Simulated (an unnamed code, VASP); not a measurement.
# As2S3 (Orpiment): VASP beside the unnamed code

One calculation is typed for both programs; each brings its own data sets. How far apart do they land? Of the first pair: The cell is taken from a series of runs on this material, whose earlier steps may have relaxed, scaled, displaced or heated it; both programs get it as it stands.

Method: plane waves, with VASP 6.6.1 beside it; LDA, in the unnamed code.

## (1) Set-up

It takes space group P2_1/c (No. 14, monoclinic). Conventional cell: a = 3.930 Å, b = 9.183 Å, c = 12.093 Å, α = 90.00°, β = 108.46°, γ = 90.00°. Nearest to As lie 3 S at 2.28 to 2.32 Å. As has 3 S at 2.25 to 2.32 Å nearest. S has 2 As at 2.25 to 2.28 Å nearest. S has 2 As at 2.28 to 2.32 Å nearest. Nearest to S lie 2 As at 2.32 Å. Farther neighbours and most contacts between anions are not listed.

## (2) VASP: relaxation of cell and atoms, LDA

The relaxed volume is the usual yardstick between codes: in a stiff, nearly cubic crystal its relative difference is about their pressure difference at one cell divided by the bulk modulus.

Lines of VASP's logs that name or quote its potential files are left out.

File INCAR:

```
SYSTEM = As2S3
PREC = Accurate
ENCUT = 500
EDIFF = 1E-07
NELM = 120
ISMEAR = 0
SIGMA = 0.02
LREAL = .FALSE.
ALGO = Normal
GGA = PW92
NBANDS = 76
LORBIT = 11
LWAVE = .FALSE.
LCHARG = .FALSE.
ISIF = 3
IBRION = 2
NSW = 80
EDIFFG = -0.005
LASPH = .TRUE.
GGA_COMPAT = .FALSE.
NELMIN = 4
EFERMI = MIDGAP
KPAR = 4
```

File POSCAR:

```
As2S3
1.0
    3.9299962934      0.0000000000     -0.0045455730
    0.0000000000      9.1826749347      0.0000000000
   -3.8164979012      0.0000000000     11.4749023288
As S
8 12
Direct
    0.3796197376      0.1878184864      0.2607841152
    0.6203802624      0.6878184864      0.2392158848
    0.6203802624      0.8121815136      0.7392158848
    0.3796197376      0.3121815136      0.7607841152
    0.1066137479      0.3256867392      0.4862443306
    0.8933862521      0.8256867392      0.0137556694
    0.8933862521      0.6743132608      0.5137556694
    0.1066137479      0.1743132608      0.9862443306
    0.8961252066      0.1135491133      0.3982917544
    0.1038747934      0.6135491133      0.1017082456
    0.1038747934      0.8864508867      0.6017082456
    0.8961252066      0.3864508867      0.8982917544
    0.3403968352      0.4075203336      0.3441220558
    0.6596031648      0.9075203336      0.1558779442
    0.6596031648      0.5924796664      0.6558779442
    0.3403968352      0.0924796664      0.8441220558
    0.5764399088      0.2965681340      0.1190243179
    0.4235600912      0.7965681340      0.3809756821
    0.4235600912      0.7034318660      0.8809756821
    0.5764399088      0.2034318660      0.6190243179
```

File KPOINTS:

```
Automatic mesh
0
Gamma
4 2 2
0 0 0
```

PAW data sets: As and S (LDA family, release 64).

Started as:

```
$ mpirun -np 4 vasp_std
```

Numbers of over 12 decimals in the logs are rounded to 6 here.

The log of the run:

```text
[banner, memory and clock lines left out]
running    4 mpi-ranks, on    1 nodes
 distrk:  each k-point on    1 cores,    4 groups
 distr:  one band on    1 cores,    1 groups

 POSCAR found type information on POSCAR AsS
 POSCAR found :  2 types and      20 ions
|                                                                             |
|               ----> ADVICE to this user running VASP <----                  |
|                                                                             |
|     You have a (more or less) 'large supercell' and for larger cells it     |
|     might be more efficient to use real-space projection operators.         |
|     Therefore, try LREAL= Auto in the INCAR file.                           |
|     Mind: For very accurate calculation, you might also keep the            |
|     reciprocal projection scheme (i.e. LREAL=.FALSE.).                      |
|                                                                             |

|                                                                             |
|               ----> ADVICE to this user running VASP <----                  |
|                                                                             |
|     You enforced a specific xc type in the INCAR file but a different       |
|     [... a line on the potential file left out ...]
|     I HOPE YOU KNOW WHAT YOU ARE DOING!                                     |
|                                                                             |

 LDA part: xc-table for (Slater(with rela. corr.)+PW92), standard interpolation
 POSCAR, INCAR and KPOINTS ok, starting setup
 FFT: planning ... GRIDC
 FFT: planning ... GRID_SOFT
 FFT: planning ... GRID
 WAVECAR not read
 entering main loop
       N       E                     dE             d eps       ncg     rms          rms(c)
DAV:   1     0.558932750202E+03    0.55893E+03   -0.46159E+04  1824   0.124E+03
DAV:   2    -0.480576357353E+02   -0.60699E+03   -0.57410E+03  2280   0.214E+02
DAV:   3    -0.102492655495E+03   -0.54435E+02   -0.53306E+02  2176   0.660E+01
DAV:   4    -0.104103670147E+03   -0.16110E+01   -0.15940E+01  2400   0.119E+01
DAV:   5    -0.104155209201E+03   -0.51539E-01   -0.51434E-01  2264   0.202E+00    0.262E+01
DAV:   6    -0.101888302887E+03    0.22669E+01   -0.38859E+00  2108   0.605E+00    0.178E+01
DAV:   7    -0.101749611194E+03    0.13869E+00   -0.19342E+00  2136   0.353E+00    0.236E+00
DAV:   8    -0.101718163601E+03    0.31448E-01   -0.12976E-01  2236   0.115E+00    0.112E+00
DAV:   9    -0.101715769821E+03    0.23938E-02   -0.27075E-02  2200   0.474E-01    0.355E-01
DAV:  10    -0.101715259770E+03    0.51005E-03   -0.28091E-03  2300   0.168E-01    0.151E-01
DAV:  11    -0.101715185231E+03    0.74539E-04   -0.49313E-04  2208   0.730E-02    0.574E-02
DAV:  12    -0.101715181739E+03    0.34924E-05   -0.75736E-05  2204   0.295E-02    0.423E-02
DAV:  13    -0.101715181471E+03    0.26779E-06   -0.97360E-06  2328   0.998E-03    0.192E-02
DAV:  14    -0.101715180295E+03    0.11757E-05   -0.37349E-06  2176   0.615E-03    0.681E-03
DAV:  15    -0.101715180356E+03   -0.60464E-07   -0.70947E-07  2096   0.220E-03
   1 F= -.10171518E+03 E0= -.10171518E+03  d E =-.101715E+03
[... from here on, the cycles between the ionic steps are left out ...]
   2 F= -.10171565E+03 E0= -.10171565E+03  d E =-.474548E-03
   7 F= -.10171641E+03 E0= -.10171641E+03  d E =-.251813E-03
   8 F= -.10171652E+03 E0= -.10171652E+03  d E =-.119278E-03
   9 F= -.10171654E+03 E0= -.10171654E+03  d E =-.139102E-03
  10 F= -.10171658E+03 E0= -.10171658E+03  d E =-.406960E-04
  11 F= -.10171659E+03 E0= -.10171659E+03  d E =-.444506E-04
  12 F= -.10171663E+03 E0= -.10171663E+03  d E =-.376748E-04
  13 F= -.10171663E+03 E0= -.10171663E+03  d E =-.418902E-04
  14 F= -.10171668E+03 E0= -.10171668E+03  d E =-.503541E-04
  15 F= -.10171670E+03 E0= -.10171670E+03  d E =-.722931E-04
  16 F= -.10171673E+03 E0= -.10171673E+03  d E =-.320651E-04
  17 F= -.10171674E+03 E0= -.10171674E+03  d E =-.353005E-04
 curvature:  -2.57 expect dE=-0.115E-03 dE for cont linesearch -0.342E-07
 trial: gam= 0.64190 g(F)=  0.247E-04 g(S)=  0.202E-04 ort = 0.202E-05 (trialstep = 0.770E+00)
 search vector abs. value=  0.174E-03
 bond charge predicted
       N       E                     dE             d eps       ncg     rms          rms(c)
DAV:   1    -0.101716756128E+03   -0.18044E-04   -0.37212E-03  1840   0.167E-01    0.377E-02
DAV:   2    -0.101716769502E+03   -0.13374E-04   -0.25111E-04  2168   0.476E-02    0.176E-02
DAV:   3    -0.101716767589E+03    0.19129E-05   -0.83736E-06  2416   0.916E-03    0.116E-02
DAV:   4    -0.101716766208E+03    0.13812E-05   -0.14528E-06  2144   0.370E-03    0.683E-03
DAV:   5    -0.101716765702E+03    0.50615E-06   -0.11524E-06  2224   0.318E-03    0.228E-03
DAV:   6    -0.101716765708E+03   -0.58690E-08   -0.18177E-07  1312   0.132E-03
  18 F= -.10171677E+03 E0= -.10171677E+03  d E =-.276470E-04
 trial-energy change:   -0.000028  1 .order   -0.000028   -0.000036   -0.000020
 step:   1.7554(harm=  1.7554)  dis= 0.00139  next Energy=  -101.716779 (dE=-0.405E-04)
 reached required accuracy - stopping structural energy minimisation
```

From OUTCAR (step 2):

```text
ion  position               nearest neighbor table
   1  0.380  0.188  0.261-  13 2.28   9 2.28  17 2.32
   2  0.620  0.688  0.239-  14 2.28  10 2.28  18 2.32
   3  0.620  0.812  0.739-  15 2.28  11 2.28  19 2.32
   4  0.380  0.312  0.761-  16 2.28  12 2.28  20 2.32
   5  0.107  0.326  0.486-   9 2.25  13 2.32  20 2.32
   6  0.893  0.826  0.014-  10 2.25  14 2.32  19 2.32
   7  0.893  0.674  0.514-  11 2.25  15 2.32  18 2.32
   8  0.107  0.174  0.986-  12 2.25  16 2.32  17 2.32
   9  0.896  0.114  0.398-   5 2.25   1 2.28
  10  0.104  0.614  0.102-   6 2.25   2 2.28
  11  0.104  0.886  0.602-   7 2.25   3 2.28
  12  0.896  0.386  0.898-   8 2.25   4 2.28
  13  0.340  0.408  0.344-   1 2.28   5 2.32
  14  0.660  0.908  0.156-   2 2.28   6 2.32
  15  0.660  0.592  0.656-   3 2.28   7 2.32
  16  0.340  0.092  0.844-   4 2.28   8 2.32
  17  0.576  0.297  0.119-   8 2.32   1 2.32
  18  0.424  0.797  0.381-   7 2.32   2 2.32
  19  0.424  0.703  0.881-   6 2.32   3 2.32
  20  0.576  0.203  0.619-   5 2.32   4 2.32

  LATTYP: Found a simple monoclinic cell.
 ALAT       =     3.9299989222
 B/A-ratio  =     2.3365591484
 C/A-ratio  =     2.9188095210
 COS(beta)  =    -0.0087378623

 Subroutine GETGRP returns: Found  4 space group operations
 (whereof  2 operations were pure point group operations)

The static configuration has the point symmetry S_2 .
 The point group associated with its full space group is C_2h.

 Found     12 irreducible k-points:

   k-points           NKPTS =     12   k-points in BZ     NKDIM =     12   number of bands    NBANDS=     76

   dimension x,y,z NGX =    30 NGY =   70 NGZ =   90
   dimension x,y,z NGXF=    60 NGYF=  140 NGZF=  180

   ENCUT  =  500.0 eV  36.75 Ry    6.06 a.u.   7.17 16.74 22.05*2*pi/ulx,y,z

   NELECT =     112.0000    total number of electrons

 k-points in reciprocal lattice and weights: Automatic mesh
   0.00000000  0.00000000  0.00000000       0.062
   0.25000000  0.00000000  0.00000000       0.125
   0.50000000  0.00000000  0.00000000       0.062
   0.00000000  0.50000000  0.00000000       0.062
   0.25000000  0.50000000  0.00000000       0.125
   0.50000000  0.50000000  0.00000000       0.062
   0.00000000  0.00000000  0.50000000       0.062
   0.25000000  0.00000000  0.50000000       0.125
   0.50000000  0.00000000  0.50000000       0.062
   0.00000000  0.50000000  0.50000000       0.062
   0.25000000  0.50000000  0.50000000       0.125
   0.50000000  0.50000000  0.50000000       0.062

 average (electrostatic) potential at core
       1 -54.0745       2 -54.0745       3 -54.0745       4 -54.0745       5 -54.1267
       6 -54.1267       7 -54.1267       8 -54.1267       9 -87.4352      10 -87.4352
      11 -87.4352      12 -87.4352      13 -87.5262      14 -87.5262      15 -87.5262
      16 -87.5262      17 -87.3490      18 -87.3490      19 -87.3490      20 -87.3490

 E-fermi :   5.0164

 k-point     1 :       0.0000    0.0000    0.0000
  band No.  band energies     occupation
    ...
     52       3.5502      2.00000
     53       3.5628      2.00000
     54       3.7922      2.00000
     55       3.8796      2.00000
     56       4.1585      2.00000
     57       5.6998      0.00000
     58       6.0545      0.00000
     59       6.1218      0.00000
     60       6.2307      0.00000
     61       6.3685      0.00000
    ...

 k-point     2 :       0.2500    0.0000    0.0000
  band No.  band energies     occupation
    ...
     52       3.6245      2.00000
     53       3.7537      2.00000
     54       3.8200      2.00000
     55       3.8398      2.00000
     56       4.3184      2.00000
     57       6.0392      0.00000
     58       6.4589      0.00000
     59       6.5299      0.00000
     60       6.6848      0.00000
     61       6.8312      0.00000
    ...

 k-point     3 :       0.5000    0.0000    0.0000
  band No.  band energies     occupation
    ...
     52       3.3446      2.00000
     53       3.6014      2.00000
     54       3.8987      2.00000
     55       3.9197      2.00000
     56       4.3330      2.00000
     57       6.5671      0.00000
     58       6.6462      0.00000
     59       6.6677      0.00000
     60       6.9805      0.00000
     61       7.0295      0.00000
    ...

  Total       -0.0223753     -0.0340251      0.0031752      0.0000000      0.0000000     -0.0012589
  in kB       -0.0867839     -0.1319681      0.0123153      0.0000000      0.0000000     -0.0048828
  external PRESSURE =      -0.0688122 kB  Pullay stress =       0.0000000 kB

  energy-cutoff  :      500.00
  volume of cell :      413.09
      direct lattice vectors                 reciprocal lattice vectors
     3.921822203  0.000000000 -0.005519283     0.255102795  0.000000000  0.084758251
     0.000000000  9.186245538  0.000000000     0.000000000  0.108858401  0.000000000
    -3.811403980  0.000000000 11.471447340     0.000122738  0.000000000  0.087213738

 POSITION                                       TOTAL-FORCE (eV/Angst)
 -----------------------------------------------------------------------------------
      0.49230      1.73085      2.98536         0.003277      0.000707     -0.000823
      1.52382      6.32397      2.74485        -0.003277      0.000707      0.000823
     -0.38188      7.45539      8.48057        -0.003277     -0.000707      0.000823
     -1.41340      2.86227      8.72108         0.003277     -0.000707     -0.000823
     -1.43677      2.98796      5.58508         0.002846      0.000846      0.003470
      3.45289      7.58109      0.14513        -0.002846      0.000846     -0.003470
      1.54719      6.19828      5.88085        -0.002846     -0.000846     -0.003470
     -3.34247      1.60516     11.32080         0.002846     -0.000846      0.003470
      1.99676      1.04138      4.56352        -0.001284      0.003176     -0.000529
      0.01936      5.63450      1.16669         0.001284      0.003176      0.000529
     -1.88634      8.14487      6.90241         0.001284     -0.003176      0.000529
      0.09106      3.55175     10.29924        -0.001284     -0.003176     -0.000529
      0.02267      3.74740      3.94986         0.000314     -0.001012      0.004407
      1.99345      8.34052      1.78034        -0.000314     -0.001012     -0.004407
      0.08775      5.43884      7.51607        -0.000314      0.001012     -0.004407
     -1.88303      0.84572      9.68558         0.000314      0.001012      0.004407
      1.81198      2.73501      1.36422        -0.004826      0.000348     -0.000426
      0.20414      7.32813      4.36599         0.004826      0.000348      0.000426
     -1.70157      6.45124     10.10171         0.004826     -0.000348      0.000426
     -0.09372      1.85811      7.09994        -0.004826     -0.000348     -0.000426
 -----------------------------------------------------------------------------------
    total drift:                               -0.000000      0.000000     -0.000000

  FREE ENERGIE OF THE ION-ELECTRON SYSTEM (eV)
  ---------------------------------------------------
  free  energy   TOTEN  =      -101.7167657076 eV

  energy  without entropy=     -101.7167657076  energy(sigma->0) =     -101.71676571

 reached required accuracy - stopping structural energy minimisation

 total charge
# of ion       s       p       d       tot
------------------------------------------
    1        1.343   1.246   0.092   2.680
    2        1.343   1.246   0.092   2.680
    3        1.343   1.246   0.092   2.680
    4        1.343   1.246   0.092   2.680
    5        1.336   1.258   0.092   2.685
    6        1.336   1.258   0.092   2.685
    7        1.336   1.258   0.092   2.685
    8        1.336   1.258   0.092   2.685
    9        1.378   2.291   0.000   3.669
   10        1.378   2.291   0.000   3.669
   11        1.378   2.291   0.000   3.669
   12        1.378   2.291   0.000   3.669
   13        1.366   2.302   0.000   3.668
   14        1.366   2.302   0.000   3.668
   15        1.366   2.302   0.000   3.668
   16        1.366   2.302   0.000   3.668
   17        1.373   2.280   0.000   3.653
   18        1.373   2.280   0.000   3.653
   19        1.373   2.280   0.000   3.653
   20        1.373   2.280   0.000   3.653
--------------------------------------------------
tot         27.185  37.503   0.733  65.421

[... 3 further parts left out ...]
```

CONTCAR:

```
As2S3
   1.00000000000000
     3.9218222025919784    0.0000000000000000   -0.0055192831440701
     0.0000000000000000    9.1862455378976442    0.0000000000000000
    -3.8114039795713768    0.0000000000000000   11.4714473396040901
  As              S
     8    12
Direct
     0.3786202605417375    0.1884176682300078    0.2604246621705502
     0.6213797394582627    0.6884176682300078    0.2395753378294498
     0.6213797394582627    0.8115823317699922    0.7395753378294498
     0.3786202605417375    0.3115823317699921    0.7604246621705502
     0.1068567906190596    0.3252649551327981    0.4869191806669933
     0.8931432093809405    0.8252649551327982    0.0130808193330067
     0.8931432093809405    0.6747350448672018    0.5130808193330069
     0.1068567906190596    0.1747350448672020    0.9869191806669931
     0.8961749982478397    0.1133624706801438    0.3982464026501427
     0.1038250017521601    0.6133624706801439    0.1017535973498571
     0.1038250017521601    0.8866375293198561    0.6017535973498569
     0.8961749982478397    0.3866375293198562    0.8982464026501431
     0.3405665369868524    0.4079362030153000    0.3444849272819900
     0.6594334630131546    0.9079362030152999    0.1555150727180101
     0.6594334630131546    0.5920637969847001    0.6555150727180100
     0.3405665369868524    0.0920637969847001    0.8444849272819900
     0.5778708829372399    0.2977288324871464    0.1192010345314395
     0.4221291170627600    0.7977288324871464    0.3807989654685605
     0.4221291170627600    0.7022711675128536    0.8807989654685605
     0.5778708829372399    0.2022711675128535    0.6192010345314395
```

The gap is read on the k-mesh alone, so it is an upper bound where the band edges lie off the mesh. The run keeps the 4 symmetry operations of its start, so it cannot find a distortion of lower symmetry.

## (3) the unnamed code: relaxation of cell and atoms, LDA

The unnamed code runs on its default PAW (the set named soft_2) files.

The same cell, functional (in two slightly different forms), mesh and smearing now go to the unnamed code.

File input.yaml:

```yaml
crystal:
  lattice:
    - [3.9299962934, 0.0, -0.004545573]
    - [0.0, 9.1826749347, 0.0]
    - [-3.8164979012, 0.0, 11.4749023288]
  atoms:
    - { symbol: As, position: [0.3796197376, 0.1878184864, 0.2607841152] }
    - { symbol: As, position: [0.6203802624, 0.6878184864, 0.2392158848] }
    - { symbol: As, position: [0.6203802624, 0.8121815136, 0.7392158848] }
    - { symbol: As, position: [0.3796197376, 0.3121815136, 0.7607841152] }
    - { symbol: As, position: [0.1066137479, 0.3256867392, 0.4862443306] }
    - { symbol: As, position: [0.8933862521, 0.8256867392, 0.0137556694] }
    - { symbol: As, position: [0.8933862521, 0.6743132608, 0.5137556694] }
    - { symbol: As, position: [0.1066137479, 0.1743132608, 0.9862443306] }
    - { symbol: S, position: [0.8961252066, 0.1135491133, 0.3982917544] }
    - { symbol: S, position: [0.1038747934, 0.6135491133, 0.1017082456] }
    - { symbol: S, position: [0.1038747934, 0.8864508867, 0.6017082456] }
    - { symbol: S, position: [0.8961252066, 0.3864508867, 0.8982917544] }
    - { symbol: S, position: [0.3403968352, 0.4075203336, 0.3441220558] }
    - { symbol: S, position: [0.6596031648, 0.9075203336, 0.1558779442] }
    - { symbol: S, position: [0.6596031648, 0.5924796664, 0.6558779442] }
    - { symbol: S, position: [0.3403968352, 0.0924796664, 0.8441220558] }
    - { symbol: S, position: [0.5764399088, 0.296568134, 0.1190243179] }
    - { symbol: S, position: [0.4235600912, 0.796568134, 0.3809756821] }
    - { symbol: S, position: [0.4235600912, 0.703431866, 0.8809756821] }
    - { symbol: S, position: [0.5764399088, 0.203431866, 0.6190243179] }
kpoints:
  mp_grid: { grid: [4, 2, 2] }
hamiltonian:
  xc: lda
scf:
  occupations: { method: gaussian, width: 0.02 }
output:
  forces: true
  stress: true
  eigenvalues: true
basis:
  ecutwfc: 260.0
relax:
  adjacent_minimum: "off"
  f_tol: 0.005
  max_steps: 80
  cell: { stress_tol: 0.05 }
```

Started as:

```
$ dft run input.yaml --threads 16 --pin off --max-ram 61440MiB --backend cuda --events-out ev --progress --plain --runs-dir out --max-vram 78GiB
```

The log of the run:

```text
Warning: basis.ecutwfc = 260 eV is below the records' recommended 420 eV, and the density's cutoff is lower with it unless basis.ecutrho_ratio is high enough to keep the records' density cutoff: compare with a run at a higher cutoff
Engine: dft, aarch64-unknown-linux-gnu
Pseudopotentials: kind: paw
Pseudopotential: As, paw, valence charge 15, recommended cutoff 420 eV (normal), As.paw
Pseudopotential: S, paw, valence charge 6, recommended cutoff 420 eV (normal), S.paw
Functional definition: SPW92
  exchange = slater_x
  correlation = pw_c
device memory: the entry about to start is reckoned to put 16.4 GiB on a device that reports 116.1 GiB free (of which the cap on the GPU budget leaves the run 78.0 GiB)
GPU FFT provider: cuFFT
GPU libraries: cuBLAS 13.8.1, cuFFT 12.4.0, cuSOLVER 12.3.2
GPU matrix products: emulated (plane waves: as basis.precision tells), large ones in fixed point in workspaces of 1.00 GiB
[...]
Basis set: ecut = 260 eV, 3917 PW (Γ)
[...]
k-points: 12 of 16
[...]
- { symbol: S, position: [0.6596031648, 0.907520, 0.1558779442] }
    - { symbol: S, position: [0.6596031648, 0.5924796664, 0.6558779442] }
    - { symbol: S, position: [0.340397, 0.0924796664, 0.844122] }
    - { symbol: S, position: [0.5764399088, 0.296568, 0.119024] }
    - { symbol: S, position: [0.4235600912, 0.796568, 0.3809756821] }
    - { symbol: S, position: [0.4235600912, 0.703432, 0.8809756821] }
    - { symbol: S, position: [0.5764399088, 0.203432, 0.619024] }
```

It took 1.4 s on 1 × NVIDIA GB200 (shared by up to 2 runs) with 16 threads of Arm Neoverse V2, shared host; peak memory 1.1 GiB.

(Part 1 of 2 ends here.)

[Lines on the potential files, build, host, timing and source positions are cut from VASP's logs without a mark.]

[Logs are printed without paths, hosts, clocks, repeated set-up lines and the standing remarks that a program may print on its own settings, such as how far it seeks lower states.]

[Hosts, paths, dates, database ids (printed as entryN), source tags and the programs' standing remarks are cut or masked in the printed files.]

[VASP runs that did not converge can be left out without a line of their own.]
